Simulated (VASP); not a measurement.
# Pt2W (Immm) in VASP: a series of runs

The runs below take Pt2W through single point, with PBEsol+D3(BJ), PBEsol+D4, PBEsol.

Everything below comes from runs of VASP 6.6.1. Logs are shortened: lines on timing, memory, paths and dates and some standing lists are left out, and cuts for length are marked.

### Step 1. The cell of the first run

It takes space group Immm (No. 71, orthorhombic). Conventional cell: a = 2.741 Å, b = 3.899 Å, c = 8.194 Å, α = 90.00°, β = 90.00°, γ = 90.00°. Pt (site symmetry mm2) has 7 Pt at 2.68 to 2.77 Å and 5 W at 2.73 to 2.76 Å within 3.5 Å. Within 3.6 Å of W (site symmetry mmm) lie 10 Pt at 2.73 to 2.76 Å and 2 W at 2.74 Å.

### Step 2. Single point, PBEsol+D3(BJ)

INCAR reads:

```
SYSTEM = Pt2W
  PREC = Accurate
  ENCUT = 520
  EDIFF = 1E-6
  ISMEAR = -1
  SIGMA = 0.05
  LREAL = .False.
  LASPH = .True.
  NELM = 80
  ALGO = Fast
  ISIF = 2
  LWAVE = .False.
  LCHARG = .False.
  GGA = PS
  IVDW = 12
  NBANDS = 24
```

KPOINTS reads:

```
Automatic mesh
0
Gamma
  12 12 12
  0 0 0
```

POSCAR reads:

```
Pt2W
1.0
   -1.3703051260      1.9493364437      4.0971602079
    1.3703051260     -1.9493364437      4.0971602079
    1.3703051260      1.9493364437     -4.0971602079
Pt W
2 1
Direct
    0.3364351015      0.3364351015      0.0000000000
    0.6635648985      0.6635648985      0.0000000000
    0.0000000000      0.0000000000      0.0000000000
```

Potentials or basis: VASP PAW PBE potentials, release 64 (Pt, W_sv).

The run is started by

```sh
> cat potpaw_PBE.64/Pt/POTCAR potpaw_PBE.64/W_sv/POTCAR > POTCAR
> mpirun -np 1 vasp_std > vasp.out
```

OUTCAR:

```text
SYSTEM = Pt2W
   PREC = Accurate
   ENCUT = 520
   EDIFF = 1E-6
   ISMEAR = -1
   LREAL = .False.
   LASPH = .True.
   NELM = 80
   ISIF = 2
   GGA = PS
   IVDW = 12
 IVDW          = 12

 ion  position               nearest neighbor table
   1  0.336  0.336  0.000-   2 2.68   3 2.73   3 2.73   3 2.73   3 2.73   3 2.76   2 2.77   2 2.77
                             2 2.77   2 2.77
   2  0.664  0.664  0.000-   1 2.68   3 2.73   3 2.73   3 2.73   3 2.73   3 2.76   1 2.77   1 2.77
                             1 2.77   1 2.77
   3  0.000  0.000  0.000-   2 2.73   2 2.73   2 2.73   1 2.73   1 2.73   1 2.73   2 2.73   1 2.73
                             1 2.76   2 2.76

  LATTYP: Found a body centered orthorhombic cell.
 ALAT       =     2.7406102520
 B/A-ratio  =     1.4225564852
 C/A-ratio  =     2.9899619655

  Lattice vectors:

 A1 = (  -1.3703051260,   1.9493364437,   4.0971602079)
 A2 = (   1.3703051260,  -1.9493364437,   4.0971602079)
 A3 = (   1.3703051260,   1.9493364437,  -4.0971602079)

Analysis of symmetry for initial positions (statically):
=====================================================================
 Subroutine PRICEL returns:
 Original cell was already a primitive cell.

 Routine SETGRP: Setting up the symmetry group for a
 body centered orthorhombic supercell.

 Subroutine GETGRP returns: Found  8 space group operations
 (whereof  8 operations were pure point group operations)
 out of a pool of  8 trial point group operations.

The static configuration has the point symmetry D_2h.

Analysis of symmetry for dynamics (positions and initial velocities):
=====================================================================
 Subroutine PRICEL returns:
 Original cell was already a primitive cell.

 Routine SETGRP: Setting up the symmetry group for a
 body centered orthorhombic supercell.

 Subroutine GETGRP returns: Found  8 space group operations
 (whereof  8 operations were pure point group operations)
 out of a pool of  8 trial point group operations.

The dynamic configuration has the point symmetry D_2h.

 Subroutine INISYM returns: Found  8 space group operations
 (whereof  8 operations are pure point group operations),
 and found     1 'primitive' translations

----------------------------------------------------------------------------------------

                                     Primitive cell

  volume of cell :      43.7771

  direct lattice vectors                    reciprocal lattice vectors
    -1.370305126  1.949336444  4.097160208     0.000000000  0.256497539  0.122035745
     1.370305126 -1.949336444  4.097160208     0.364882237  0.000000000  0.122035745
     1.370305126  1.949336444 -4.097160208     0.364882237  0.256497539  0.000000000

  length of vectors
     4.739659321  4.739659321  4.739659321     0.284048782  0.384748970  0.446015733

  position of ions in fractional coordinates (direct lattice)
     0.336435102  0.336435102  0.000000000
     0.663564898  0.663564898  0.000000000
     0.000000000  0.000000000  0.000000000

  ion indices of the primitive-cell ions
   primitive index   ion index
                 1           1
                 2           2
                 3           3

----------------------------------------------------------------------------------------

 KPOINTS: Automatic mesh

Automatic generation of k-mesh.
 Grid dimensions read from file:
 generate k-points for:   12   12   12

 Generating k-lattice:

  Cartesian coordinates                     Fractional coordinates (reciprocal lattice)
     0.000000000  0.021374795  0.010169645     0.083333333  0.000000000  0.000000000
     0.030406853  0.000000000  0.010169645     0.000000000  0.083333333  0.000000000
     0.030406853  0.021374795  0.000000000     0.000000000  0.000000000  0.083333333

  Length of vectors
     0.023670732  0.032062414  0.037167978

  Shift w.r.t. Gamma in fractional coordinates (k-lattice)
     0.000000000  0.000000000  0.000000000

 Subroutine IBZKPT returns following result:
 ===========================================

 Found    280 irreducible k-points:

 Following reciprocal coordinates:
            Coordinates               Weight
  0.000000  0.000000  0.000000      1.000000
  0.083333  0.000000 -0.000000      4.000000
  0.166667 -0.000000  0.000000      4.000000
  0.250000  0.000000  0.000000      4.000000
  0.333333 -0.000000  0.000000      4.000000
  0.416667  0.000000 -0.000000      4.000000
[... 16 lines left out ...]
  0.250000  0.166667 -0.000000      8.000000
  0.333333  0.166667 -0.000000      8.000000
 [... further k-points ...]
   k-points           NKPTS =    280   k-points in BZ     NKDIM =    280   number of bands    NBANDS=     24
   number of dos      NEDOS =    301   number of ions     NIONS =      3
   total plane-waves  NPLWV =  46656
   dimension x,y,z NGX =    36 NGY =   36 NGZ =   36
   dimension x,y,z NGXF=    72 NGYF=   72 NGZF=   72
   ions per type =               2   1
   NGX,Y,Z   is equivalent  to a cutoff of  12.63, 12.63, 12.63 a.u.
   NGXF,Y,Z  is equivalent  to a cutoff of  25.25, 25.25, 25.25 a.u.
 SYSTEM =  Pt2W
   PREC   = accura    normal or accurate (medium, high low for compatibility)
   ISTART =      0    job   : 0-new  1-cont  2-samecut
   ICHARG =      2    charge: 1-file 2-atom 10-const
   ISPIN  =      1    spin polarized calculation?
   LNONCOLLINEAR =      F non collinear calculations
   LSORBIT =      F    spin-orbit coupling
   LASPH  =      T    aspherical Exc in radial PAW
   ENCUT  =  520.0 eV  38.22 Ry    6.18 a.u.   8.81  8.81  8.81*2*pi/ulx,y,z
   NELM   =     80;   NELMIN=  2; NELMDL= -5     # of ELM steps
   EDIFF  = 0.1E-05   stopping-criterion for ELM
   LREAL  =      F    real-space projection
   EDIFFG = 0.1E-04   stopping-criterion for IOM
   NSW    =      0    number of steps for IOM
   IBRION =     -1    ionic relax: 0-MD 1-quasi-New 2-CG
   NFREE  =      0    steps in history (QN), initial steepest desc. (CG)
   ISIF   =      2    stress and relaxation
   ISYM   =      2    0-nonsym 1-usesym 2-fastsym
   POTIM  = 0.5000    time-step for ionic-motion
   TEBEG  =    0.0;   TEEND  =   0.0 temperature during run
   PSTRESS=    0.0 pullay stress
   NELECT =      34.0000    total number of electrons
   NUPDOWN=      -1.0000    fix difference up-down
   EMIN   =  10.00;   EMAX   =-10.00  energy-range for DOS
   EFERMI =   0.00;   METHOD = LEGACY
   ISMEAR =    -1;   SIGMA  =   0.05  broadening in eV -4-tet -1-fermi 0-gaus
   EFERMI_NEDOS =   21; number of points for ismear=-14 and -15
   IALGO  =     68    algorithm
   IMIX   =      4    mixing-type and parameters
     AMIX     =   0.40;   BMIX     =  1.00
     AMIX_MAG =   1.60;   BMIX_MAG =  1.00
  volume/ion in A,a.u.               =      14.59        98.47
  Fermi-wavevector in a.u.,A,eV,Ry     =   1.504823  2.843703 30.810294  2.264493
  Thomas-Fermi vector in A             =   2.615752
   LORBIT       =      0    0 simple, 1 ext, 2 COOP (PROOUT), +10 PAW based schemes
   GGA     = PS    functional components
   LHFCALC =     F    Hartree Fock is set to
   AEXX    =    0.0000 exact exchange contribution
   IVDW    =    12    specifies the selected vdW correction
   LEPSILON=     F    determine dielectric tensor
   LRPA    =     F    only Hartree local field effects (RPA)
 non-spin polarized calculation
 RMM-DIIS sequential band-by-band and
  energy-cutoff  :      520.00
  volume of cell :       43.78
 maximum number of plane-waves:      1201
   NGX = 17   NGY = 17   NGZ = 17

 number of electron      33.9999999 magnetization

 Free energy of the ion-electron system (eV)
  ---------------------------------------------------
  ext. energy  EPLUGINS =         0.00000000
  ---------------------------------------------------
  free energy    TOTEN  =       -28.82931790 eV

  energy without entropy =      -28.81787478  energy(sigma->0) =      -28.82359634

 E-fermi :  12.4508     XC(G=0): -13.9745

 val. band max:       12.4445869520   @ k =   0.4167   0.1667   0.0833
 cond. band min:      12.4549224171   @ k =   0.4167  -0.4167   0.4167
 fundamental gap:      0.0103354651
 Fermi energy:        12.4507938428

 k-point     1 :       0.0000    0.0000    0.0000
  band No.  band energies     occupation
      1     -62.1335      2.00000
      2     -26.4228      2.00000
      3     -26.3725      2.00000
      4     -25.8000      2.00000
      5       1.4804      2.00000
      6       5.7618      2.00000
[... 16 lines left out ...]
     23      21.7207      0.00000
     24      22.1040      0.00000

 k-point     2 :       0.0833    0.0000   -0.0000
  band No.  band energies     occupation
      1     -62.1334      2.00000
      2     -26.4226      2.00000
      3     -26.3742      2.00000
      4     -25.8000      2.00000
      5       1.6056      2.00000
      6       5.7104      2.00000
[... 16 lines left out ...]
     23      20.4805      0.00000
     24      21.2496      0.00000

 k-point     3 :       0.1667   -0.0000    0.0000
  band No.  band energies     occupation
      1     -62.1332      2.00000
      2     -26.4220      2.00000
      3     -26.3786      2.00000
      4     -25.8001      2.00000
      5       1.9712      2.00000
      6       5.5803      2.00000
[... 16 lines left out ...]
     23      19.2484      0.00000
     24      20.4263      0.00000
[... 514 lines left out ...]
 k-point    23 :       0.2500    0.1667   -0.0000
  band No.  band energies     occupation
      1     -62.1185      2.00000
      2     -26.3987      2.00000
      3     -26.3593      2.00000
      4     -26.0276      2.00000
      5       3.5222      2.00000
      6       5.5633      2.00000
[... 16 lines left out ...]
     23      20.2511      0.00000
     24      22.8525      0.00000

 k-point    24 :       0.3333    0.1667   -0.0000
  band No.  band energies     occupation
      1     -62.1183      2.00000
      2     -26.3983      2.00000
      3     -26.3645      2.00000
      4     -26.0273      2.00000
      5       4.2140      2.00000
      6       5.2948      2.00000
[... 16 lines left out ...]
     23      20.1856      0.00000
     24      23.8015      0.00000

 [... further k-points ...]

------------------------ aborting loop because EDIFF is reached ----------------------------------------

 Edisp (eV)   -2.36054

 E8    (eV) :    -1.6548

  FORCE on cell =-STRESS in cart. coord.  units (eV):
  Direction    XX          YY          ZZ          XY          YZ          ZX
  --------------------------------------------------------------------------------------
  -------------------------------------------------------------------------------------
  Total       0.04769     0.05327     0.03741    -0.00000     0.00000     0.00000
  in kB       1.74544     1.94949     1.36919    -0.00000     0.00000     0.00000
  external pressure =        1.69 kB  Pullay stress =        0.00 kB

 VOLUME and BASIS-vectors are now :
 -----------------------------------------------------------------------------
  energy-cutoff  :      520.00
  volume of cell :       43.78
      direct lattice vectors                 reciprocal lattice vectors
    -1.370305126  1.949336444  4.097160208     0.000000000  0.256497539  0.122035745
     1.370305126 -1.949336444  4.097160208     0.364882237  0.000000000  0.122035745
     1.370305126  1.949336444 -4.097160208     0.364882237  0.256497539  0.000000000

 POSITION                                       TOTAL-FORCE (eV/Angst)
 -----------------------------------------------------------------------------------
      0.00000      0.00000      2.75686        -0.000000      0.000000     -0.011441
      0.00000      0.00000      5.43746         0.000000     -0.000000      0.011441
      0.00000      0.00000      0.00000         0.000000      0.000000      0.000000
 -----------------------------------------------------------------------------------
    total drift:                               -0.000000     -0.000000     -0.000000

  FREE ENERGIE OF THE ION-ELECTRON SYSTEM (eV)
  ---------------------------------------------------
  free  energy   TOTEN  =       -31.1898549625 eV

  energy  without entropy=      -31.1784118398  energy(sigma->0) =      -31.18413340
```

It took 6.8 min on 1 thread of Intel Xeon Platinum 8375C at 2.90GHz (Ice Lake), shared host; peak memory 0.43 GiB.

What came out:

```
Free energy                : -31.1899 eV
Pressure                   : 0.2 GPa
Largest force              : 0.011 eV/Å
Band gap on the k mesh     : zero (bands 17 and 18 overlap by 2.39 eV)
Dispersion energy per atom : -0.787 eV
```

Forces in eV/Å, atoms in the order of the input:
```
Pt   0.000  0.000 -0.011
Pt   0.000  0.000  0.011
W    0.000  0.000  0.000
```

Caveat: the PAW data sets were made with another functional, which shifts forces and pressure a little; spin-orbit coupling is left out, which moves the levels of the heavy elements.

[end of part 1 of 2]
